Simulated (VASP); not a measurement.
# YbP (Fm-3m) in VASP: further runs, part 2 of 2

VASP 6.6.1. The steps go on from the part before.

**3. Electric field gradients, PBE (volume scaled by 0.96, crystal datasets)**

The input, INCAR:

```
ALGO = Normal ; EDIFF = 1E-8
ENCUT = 520 ; GGA = PE
ISIF = 2 ; ISMEAR = -1
LASPH = True ; LCHARG = False
LEFG = True ; LREAL = False
LWAVE = False ; NBANDS = 22
NELM = 100 ; PREC = Accurate
SIGMA = 0.03
```

The input, KPOINTS:

```
k-points
0
Gamma
  13 13 13
```

The input, POSCAR:

```
YbP
1.0
    0.0000000000      2.7382352661      2.7382352661
    2.7382352661      0.0000000000      2.7382352661
    2.7382352661      2.7382352661      0.0000000000
Yb P
1 1
Direct
    0.5000000000      0.5000000000      0.5000000000
    0.0000000000      0.0000000000      0.0000000000
```

Potentials or basis: VASP PAW PBE potentials, release 64 (Yb, P).

Launch:

```
$ cat potpaw_PBE.64/Yb/POTCAR potpaw_PBE.64/P/POTCAR > POTCAR
$ mpirun -np 1 vasp_std > vasp.out
```

OUTCAR:

```text
EDIFF = 1E-8
   ENCUT = 520
   GGA = PE
   ISIF = 2
   ISMEAR = -1
   LASPH = True
   LREAL = False
   NELM = 100
   PREC = Accurate

 ion  position               nearest neighbor table
   1  0.500  0.500  0.500-   2 2.74   2 2.74   2 2.74   2 2.74   2 2.74   2 2.74
   2  0.000  0.000  0.000-   1 2.74   1 2.74   1 2.74   1 2.74   1 2.74   1 2.74

  LATTYP: Found a face centered cubic cell.
 ALAT       =     5.4764705322

  Lattice vectors:

 A1 = (   0.0000000000,   2.7382352661,   2.7382352661)
 A2 = (   2.7382352661,   0.0000000000,   2.7382352661)
 A3 = (   2.7382352661,   2.7382352661,   0.0000000000)

Analysis of symmetry for initial positions (statically):
=====================================================================
 Subroutine PRICEL returns:
 Original cell was already a primitive cell.

 Routine SETGRP: Setting up the symmetry group for a
 face centered cubic supercell.

 Subroutine GETGRP returns: Found 48 space group operations
 (whereof 48 operations were pure point group operations)
 out of a pool of 48 trial point group operations.

The static configuration has the point symmetry O_h .

Analysis of symmetry for dynamics (positions and initial velocities):
=====================================================================
 Subroutine PRICEL returns:
 Original cell was already a primitive cell.

 Routine SETGRP: Setting up the symmetry group for a
 face centered cubic supercell.

 Subroutine GETGRP returns: Found 48 space group operations
 (whereof 48 operations were pure point group operations)
 out of a pool of 48 trial point group operations.
[... 155 lines left out ...]
 Fermi energy:         3.5828758713

 k-point     1 :       0.0000    0.0000    0.0000
  band No.  band energies     occupation
      1     -47.2941      2.00000
      2     -19.3991      2.00000
      3     -19.3991      2.00000
      4     -19.3991      2.00000
      5      -6.9170      2.00000
      6       2.7687      2.00000
[... 589 lines left out ...]
     21      12.5127      0.00000
     22      14.2823      0.00000

 [... further k-points ...]

------------------------ aborting loop because EDIFF is reached ----------------------------------------

  FORCE on cell =-STRESS in cart. coord.  units (eV):
  Direction    XX          YY          ZZ          XY          YZ          ZX
  --------------------------------------------------------------------------------------
  -------------------------------------------------------------------------------------
  Total        1.4954157      1.4954157      1.4954157      0.0000000      0.0000000     -0.0000000
  in kB       58.3485719     58.3485719     58.3485719      0.0000000      0.0000000     -0.0000000
  external PRESSURE =      58.3485719 kB  Pullay stress =       0.0000000 kB

 VOLUME and BASIS-vectors are now :
 -----------------------------------------------------------------------------
  energy-cutoff  :      520.00
  volume of cell :       41.06
      direct lattice vectors                 reciprocal lattice vectors
     0.000000000  2.738235266  2.738235266    -0.182599357  0.182599357  0.182599357
     2.738235266  0.000000000  2.738235266     0.182599357 -0.182599357  0.182599357
     2.738235266  2.738235266  0.000000000     0.182599357  0.182599357 -0.182599357

 POSITION                                       TOTAL-FORCE (eV/Angst)
 -----------------------------------------------------------------------------------
      2.73824      2.73824      2.73824         0.000000      0.000000      0.000000
      0.00000      0.00000      0.00000         0.000000      0.000000     -0.000000
 -----------------------------------------------------------------------------------
    total drift:                                0.000000     -0.000000      0.000000

  FREE ENERGIE OF THE ION-ELECTRON SYSTEM (eV)
  ---------------------------------------------------
  free  energy   TOTEN  =       -11.2753157978 eV

  energy  without entropy=      -11.2658372721  energy(sigma->0) =      -11.27057653

 Electric field gradients (V/A^2)
---------------------------------------------------------------------
 ion       V_xx      V_yy      V_zz      V_xy      V_xz      V_yz
---------------------------------------------------------------------
   1      -0.000     0.000     0.000     0.003     0.003     0.003
   2      -0.000    -0.000     0.000    -0.000    -0.000    -0.000
---------------------------------------------------------------------

 Electric field gradients after diagonalization (V/A^2)
 (convention: |V_zz| > |V_xx| > |V_yy|)
----------------------------------------------------------------------
 ion       V_xx      V_yy      V_zz     asymmetry (V_yy - V_xx)/ V_zz
----------------------------------------------------------------------
   1      -0.003    -0.003     0.006       0.000
   2       0.000     0.000    -0.001       0.000
----------------------------------------------------------------------

           NMR quadrupolar parameters

 Cq : quadrupolar parameter    Cq=e*Q*V_zz/h
 eta: asymmetry parameters     (V_yy - V_xx)/ V_zz
 Q  : nuclear electric quadrupole moment in mb (millibarn)
----------------------------------------------------------------------
 ion       Cq(MHz)       eta       Q (mb)
----------------------------------------------------------------------
   1       0.000       0.000       1.000
   2      -0.000       0.000       1.000
----------------------------------------------------------------------
```

stdout:

```text
POSCAR found type information on POSCAR YbP
 POSCAR found :  2 types and       2 ions
 scaLAPACK will be used
 LDA part: xc-table for (Slater+PW92), standard interpolation
 POSCAR, INCAR and KPOINTS ok, starting setup
 FFT: planning ... GRIDC
 FFT: planning ... GRID_SOFT
 FFT: planning ... GRID
 WAVECAR not read
 entering main loop
ion   1

ion   2
```

Wall time 3.9 min (1 thread of Intel Xeon Platinum 8488C (Sapphire Rapids), shared host); peak memory 0.24 GiB.

What came out:

* Free energy: -11.2753 eV
* Pressure: 5.8 GPa
* Band gap on the k mesh: none (metal or under the smearing width)

Levels at points of the mesh, in eV from the Fermi level:
```csv
k point,band 12,band 13,band 14,band 15,band 16,band 17,band 18,band 19
"(0.00, 0.00, 0.00)",-0.33,1.56,1.56,1.56,2.78,2.78,2.78,3.75
```

Electric field gradients, principal values (V/Å²):
```tsv
atom	Vxx	Vyy	Vzz
1 Yb	-0.003	-0.003	0.006
2 P	0.000	0.000	-0.001
```

Caveat: without U or exact exchange the f levels are misplaced, which can shift volumes. The run has no spin-orbit coupling, so splittings on Yb are missing.

**4. Electric field gradients, PBE (xy shear strain of -1.5 %, PAW files)**

The input, INCAR:

```
  PREC = Accurate
  ENCUT = 520
  EDIFF = 1E-8
  ISMEAR = -1
  SIGMA = 0.03
  LREAL = F
  LASPH = T
  NELM = 100
  ALGO = Fast
  ISIF = 2
  LWAVE = F
  LCHARG = F
  GGA = PE
  LEFG = T
  NBANDS = 22
```

The input, KPOINTS:

```
Automatic mesh
0
Gamma
  13 13 13
```

The input, POSCAR:

```
YbP
1.0
   -0.0208181250      2.7757500000      2.7757500000
    2.7757500000     -0.0208181250      2.7757500000
    2.7549318750      2.7549318750      0.0000000000
Yb P
1 1
Direct
    0.5000000000      0.5000000000      0.5000000000
    0.0000000000      0.0000000000      0.0000000000
```

Potentials or basis: VASP PAW PBE potentials, release 64 (Yb, P).

Launch:

```
$ cat potpaw_PBE.64/Yb/POTCAR potpaw_PBE.64/P/POTCAR > POTCAR
$ mpirun -np 1 vasp_std > vasp.out
```

OUTCAR:

```text
PREC = Accurate
   ENCUT = 520
   EDIFF = 1E-8
   ISMEAR = -1
   LREAL = F
   LASPH = T
   NELM = 100
   ISIF = 2
   GGA = PE

 ion  position               nearest neighbor table
   1  0.500  0.500  0.500-   2 2.78   2 2.78   2 2.78   2 2.78   2 2.78   2 2.78
   2  0.000  0.000  0.000-   1 2.78   1 2.78   1 2.78   1 2.78   1 2.78   1 2.78

  LATTYP: Found a body centered orthorhombic cell.
 ALAT       =     3.8960620210
 B/A-ratio  =     1.0151133501
 C/A-ratio  =     1.4249003147

  Lattice vectors:

 A1 = (   0.0208181250,  -2.7757500000,  -2.7757500000)
 A2 = (  -0.0208181250,   2.7757500000,  -2.7757500000)
 A3 = (   2.7757500000,  -0.0208181250,   2.7757500000)

Analysis of symmetry for initial positions (statically):
=====================================================================
 Subroutine PRICEL returns:
 Original cell was already a primitive cell.

[... 793 lines left out ...]
  volume of cell :       42.77
      direct lattice vectors                 reciprocal lattice vectors
    -0.020818125  2.775750000  2.775750000    -0.178790567  0.178790567  0.180131496
     2.775750000 -0.020818125  2.775750000     0.178790567 -0.178790567  0.180131496
     2.754931875  2.754931875  0.000000000     0.181492691  0.181492691 -0.180131496

 POSITION                                       TOTAL-FORCE (eV/Angst)
 -----------------------------------------------------------------------------------
      2.75493      2.75493      2.77575        -0.000000      0.000000      0.000000
      0.00000      0.00000      0.00000         0.000000     -0.000000     -0.000000
 -----------------------------------------------------------------------------------
    total drift:                                0.000000     -0.000000      0.000000

  FREE ENERGIE OF THE ION-ELECTRON SYSTEM (eV)
  ---------------------------------------------------
  free  energy   TOTEN  =       -11.3192201375 eV

  energy  without entropy=      -11.3093330268  energy(sigma->0) =      -11.31427658

 Electric field gradients (V/A^2)
---------------------------------------------------------------------
 ion       V_xx      V_yy      V_zz      V_xy      V_xz      V_yz
---------------------------------------------------------------------
   1       0.056     0.056    -0.113     2.494     0.003     0.003
   2       0.046     0.046    -0.093     1.981    -0.000    -0.000
---------------------------------------------------------------------

 Electric field gradients after diagonalization (V/A^2)
 (convention: |V_zz| > |V_xx| > |V_yy|)
----------------------------------------------------------------------
 ion       V_xx      V_yy      V_zz     asymmetry (V_yy - V_xx)/ V_zz
----------------------------------------------------------------------
   1      -2.437    -0.113     2.550       0.911
   2      -1.935    -0.093     2.027       0.909
----------------------------------------------------------------------

           NMR quadrupolar parameters

 Cq : quadrupolar parameter    Cq=e*Q*V_zz/h
 eta: asymmetry parameters     (V_yy - V_xx)/ V_zz
 Q  : nuclear electric quadrupole moment in mb (millibarn)
----------------------------------------------------------------------
 ion       Cq(MHz)       eta       Q (mb)
----------------------------------------------------------------------
   1       0.006       0.911       1.000
   2       0.005       0.909       1.000
----------------------------------------------------------------------
```

OSZICAR:

```text
N       E                     dE             d eps       ncg     rms          rms(c)
DAV:   1     0.153208865325E+03    0.15321E+03   -0.98868E+03 21576   0.803E+03
DAV:   2     0.106592693759E+02   -0.14255E+03   -0.13531E+03 20234   0.759E+02
DAV:   3    -0.848687332454E+01   -0.19146E+02   -0.18730E+02 21986   0.125E+02
[... 13 lines left out ...]
RMM:  66    -0.113192200743E+02   -0.20726E-07   -0.19452E-07 17356   0.781E-03    0.153E-03
RMM:  67    -0.113192201028E+02   -0.28472E-07   -0.26655E-07 17137   0.738E-03    0.162E-03
RMM:  68    -0.113192201130E+02   -0.10229E-07   -0.10347E-07 16447   0.681E-03    0.170E-03
RMM:  69    -0.113192201336E+02   -0.20591E-07   -0.21281E-07 16219   0.644E-03    0.177E-03
RMM:  70    -0.113192201375E+02   -0.38817E-08   -0.43885E-08 15701   0.596E-03
   1 F= -.11319220E+02 E0= -.11314277E+02  d E =-.988711E-02
```

stdout:

```text
POSCAR found type information on POSCAR YbP
 POSCAR found :  2 types and       2 ions
[... 32 lines left out ...]
 num prob  num prob  num prob  num prob  num prob  num prob  num prob  num prob  num prob  num prob  num prob RMM:  35    -0.113191961261E+02   -0.43471E-05   -0.40886E-05 24321   0.106E-01    0.781E-03
 num prob  num prob  num prob  num prob  num prob  num prob  num prob  num prob  num prob  num prob  num prob  num prob  num prob  num prob  num prob  num prob  num prob  num prob  num prob  num prob  num prob  num prob  num prob  num prob  num prob  num prob  num prob  num prob  num prob  num prob  num prob  num prob  num prob  num prob  num prob  num prob  num prob  num prob  num prob  num prob  num prob  num prob  num prob  num prob  num prob  num prob  num prob
```

It took 22 min on 1 thread of AMD EPYC 9R14 (Zen 4), shared host; peak memory 0.44 GiB.

What came out:

```yaml
Free_energy: -11.3192 eV
Pressure: 2.5 GPa
Band_gap_on_the_k_mesh: none (metal or under the smearing width)
```

Electric field gradients, principal values (V/Å²):
| atom | Vxx | Vyy | Vzz |
| --- | --- | --- | --- |
| 1 Yb | -0.113 | -2.437 | 2.550 |
| 2 P | -0.093 | -1.935 | 2.027 |

Caveat: without U or exact exchange the f levels are misplaced, which can shift volumes. The run has no spin-orbit coupling, so splittings on Yb are missing.

**5. Electric field gradients, PBE (equal xy, yz and zx shear strains of +1 %, PAW files)**

The input, INCAR:

```
SYSTEM = YbP
ALGO = Fast
EDIFF = 1E-8
ENCUT = 520
GGA = PE
ISIF = 2
ISMEAR = -1
LASPH = .TRUE.
LCHARG = .FALSE.
LEFG = .TRUE.
LREAL = .FALSE.
LWAVE = .FALSE.
NBANDS = 22
NELM = 100
PREC = Accurate
SIGMA = 0.03
```

The input, KPOINTS:

```
k-points
0
G
  13 13 13
  0 0 0
```

The input, POSCAR:

```
YbP
1.0
    0.0277575000      2.7896287500      2.7896287500
    2.7896287500      0.0277575000      2.7896287500
    2.7896287500      2.7896287500      0.0277575000
Yb P
1 1
Direct
    0.5000000000      0.5000000000      0.5000000000
    0.0000000000      0.0000000000      0.0000000000
```

Potentials or basis: VASP PAW PBE potentials, release 64 (Yb, P).

Launch:

```
$ cat potpaw_PBE.64/Yb/POTCAR potpaw_PBE.64/P/POTCAR > POTCAR
$ mpirun -np 1 vasp_std > vasp.out
```

OUTCAR:

```text
SYSTEM = YbP
   EDIFF = 1E-8
   ENCUT = 520
   GGA = PE
   ISIF = 2
   ISMEAR = -1
   LASPH = .TRUE.
   LREAL = .FALSE.
   NELM = 100
   PREC = Accurate

 ion  position               nearest neighbor table
   1  0.500  0.500  0.500-   2 2.78   2 2.78   2 2.78   2 2.78   2 2.78   2 2.78
   2  0.000  0.000  0.000-   1 2.78   1 2.78   1 2.78   1 2.78   1 2.78   1 2.78

  LATTYP: Found a trigonal (rhomboedric) cell.
 ALAT       =     3.9452284604
 COS(alpha) =     0.5099250056

  Lattice vectors:

 A1 = (   0.0277575000,   2.7896287500,   2.7896287500)
 A2 = (   2.7896287500,   0.0277575000,   2.7896287500)
 A3 = (   2.7896287500,   2.7896287500,   0.0277575000)

Analysis of symmetry for initial positions (statically):
=====================================================================
 Subroutine PRICEL returns:
 Original cell was already a primitive cell.

 Routine SETGRP: Setting up the symmetry group for a
 trigonal (rhombohedral) supercell.

[... 792 lines left out ...]
     0.027757500  2.789628750  2.789628750    -0.181932901  0.180140458  0.180140458
     2.789628750  0.027757500  2.789628750     0.180140458 -0.181932901  0.180140458
     2.789628750  2.789628750  0.027757500     0.180140458  0.180140458 -0.181932901

 POSITION                                       TOTAL-FORCE (eV/Angst)
 -----------------------------------------------------------------------------------
      2.80351      2.80351      2.80351        -0.000000      0.000000     -0.000000
      0.00000      0.00000      0.00000         0.000000     -0.000000      0.000000
 -----------------------------------------------------------------------------------
    total drift:                                0.000000     -0.000000      0.000000

  FREE ENERGIE OF THE ION-ELECTRON SYSTEM (eV)
  ---------------------------------------------------
  free  energy   TOTEN  =       -11.3189273096 eV

  energy  without entropy=      -11.3090554587  energy(sigma->0) =      -11.31399138

 Electric field gradients (V/A^2)
---------------------------------------------------------------------
 ion       V_xx      V_yy      V_zz      V_xy      V_xz      V_yz
---------------------------------------------------------------------
   1       0.000     0.000    -0.000    -1.624    -1.624    -1.624
   2       0.000    -0.000    -0.000    -1.299    -1.299    -1.299
---------------------------------------------------------------------

 Electric field gradients after diagonalization (V/A^2)
 (convention: |V_zz| > |V_xx| > |V_yy|)
----------------------------------------------------------------------
 ion       V_xx      V_yy      V_zz     asymmetry (V_yy - V_xx)/ V_zz
----------------------------------------------------------------------
   1       1.624     1.624    -3.249       0.000
   2       1.299     1.299    -2.597       0.000
----------------------------------------------------------------------

           NMR quadrupolar parameters

 Cq : quadrupolar parameter    Cq=e*Q*V_zz/h
 eta: asymmetry parameters     (V_yy - V_xx)/ V_zz
 Q  : nuclear electric quadrupole moment in mb (millibarn)
----------------------------------------------------------------------
 ion       Cq(MHz)       eta       Q (mb)
----------------------------------------------------------------------
   1      -0.008       0.000       1.000
   2      -0.006       0.000       1.000
----------------------------------------------------------------------
```

OSZICAR:

```text
N       E                     dE             d eps       ncg     rms          rms(c)
DAV:   1     0.155269508708E+03    0.15527E+03   -0.99498E+03 14534   0.804E+03
DAV:   2     0.109578867094E+02   -0.14431E+03   -0.13708E+03 13648   0.771E+02
DAV:   3    -0.848254504786E+01   -0.19440E+02   -0.19024E+02 14884   0.126E+02
[... 12 lines left out ...]
RMM:  58    -0.113189271255E+02   -0.98382E-07   -0.92977E-07 13008   0.144E-02    0.516E-03
RMM:  59    -0.113189271842E+02   -0.58693E-07   -0.52648E-07 12902   0.136E-02    0.515E-03
RMM:  60    -0.113189272588E+02   -0.74633E-07   -0.71941E-07 12324   0.124E-02    0.514E-03
RMM:  61    -0.113189272808E+02   -0.22032E-07   -0.20059E-07 12348   0.117E-02    0.533E-03
RMM:  62    -0.113189273136E+02   -0.32765E-07   -0.33948E-07 12217   0.106E-02    0.541E-03
RMM:  63    -0.113189273096E+02    0.40282E-08    0.30866E-08 11736   0.101E-02
   1 F= -.11318927E+02 E0= -.11313991E+02  d E =-.987185E-02
```

Run time: 14 min. Hardware: 1 thread of AMD EPYC 9R14 (Zen 4), shared host; peak memory 0.34 GiB.

Results:

| Property | Result |
| --- | --- |
| Free energy | -11.3189 eV |
| Pressure | 2.7 GPa |
| Band gap on the k mesh | none (metal or under the smearing width) |

Stress tensor (GPa, compression positive):
```
 2.68 -0.26 -0.26
-0.26  2.68 -0.26
-0.26 -0.26  2.68
```

Levels at points of the mesh, in eV from the Fermi level:
```
           k point  band 11  band 12  band 13  band 14  band 15  band 16  band 17  band 18  band 19  band 20
(0.00, 0.00, 0.00)    -0.32    -0.32     1.42     1.49     1.49     2.73     2.90     2.90     3.77     3.77
```

Electric field gradients, principal values (V/Å²):
| atom | Vxx | Vyy | Vzz |
| --- | --- | --- | --- |
| 1 Yb | 1.624 | 1.624 | -3.249 |
| 2 P | 1.299 | 1.299 | -2.597 |

Caveat: without U or exact exchange the f levels are misplaced, which can shift volumes. Spin polarisation is off, so any magnetic state and its effect on volume and gap are missing.

**6. Summary**

| task | cell | k mesh for the DOS | occupations for the DOS | gap on the mesh (eV) | pressure (GPa) |
| --- | --- | --- | --- | --- | --- |
| density of states | as given | 20 × 20 × 20 | tetrahedron | - | - |
| electric field gradients | volume scaled by 0.96, crystal datasets | - | - | none | 5.8 |
| electric field gradients | xy shear strain of -1.5 %, PAW files | - | - | none | 2.5 |
| electric field gradients | equal xy, yz and zx shear strains of +1 %, PAW files | - | - | none | 2.7 |

Alike in all rows: level PBE; potentials or basis VASP PAW PBE potentials, release 64 (Yb, P); no spin polarisation; k mesh 13 × 13 × 13; cutoff (eV) 520; smearing fermi-dirac 0.03 eV.

Caveats: without U or exact exchange the f levels are misplaced, which can shift volumes; tetrahedron occupations give inexact forces and stress in metals (some runs).

Absolute energies hang on the potentials; compare differences alone.
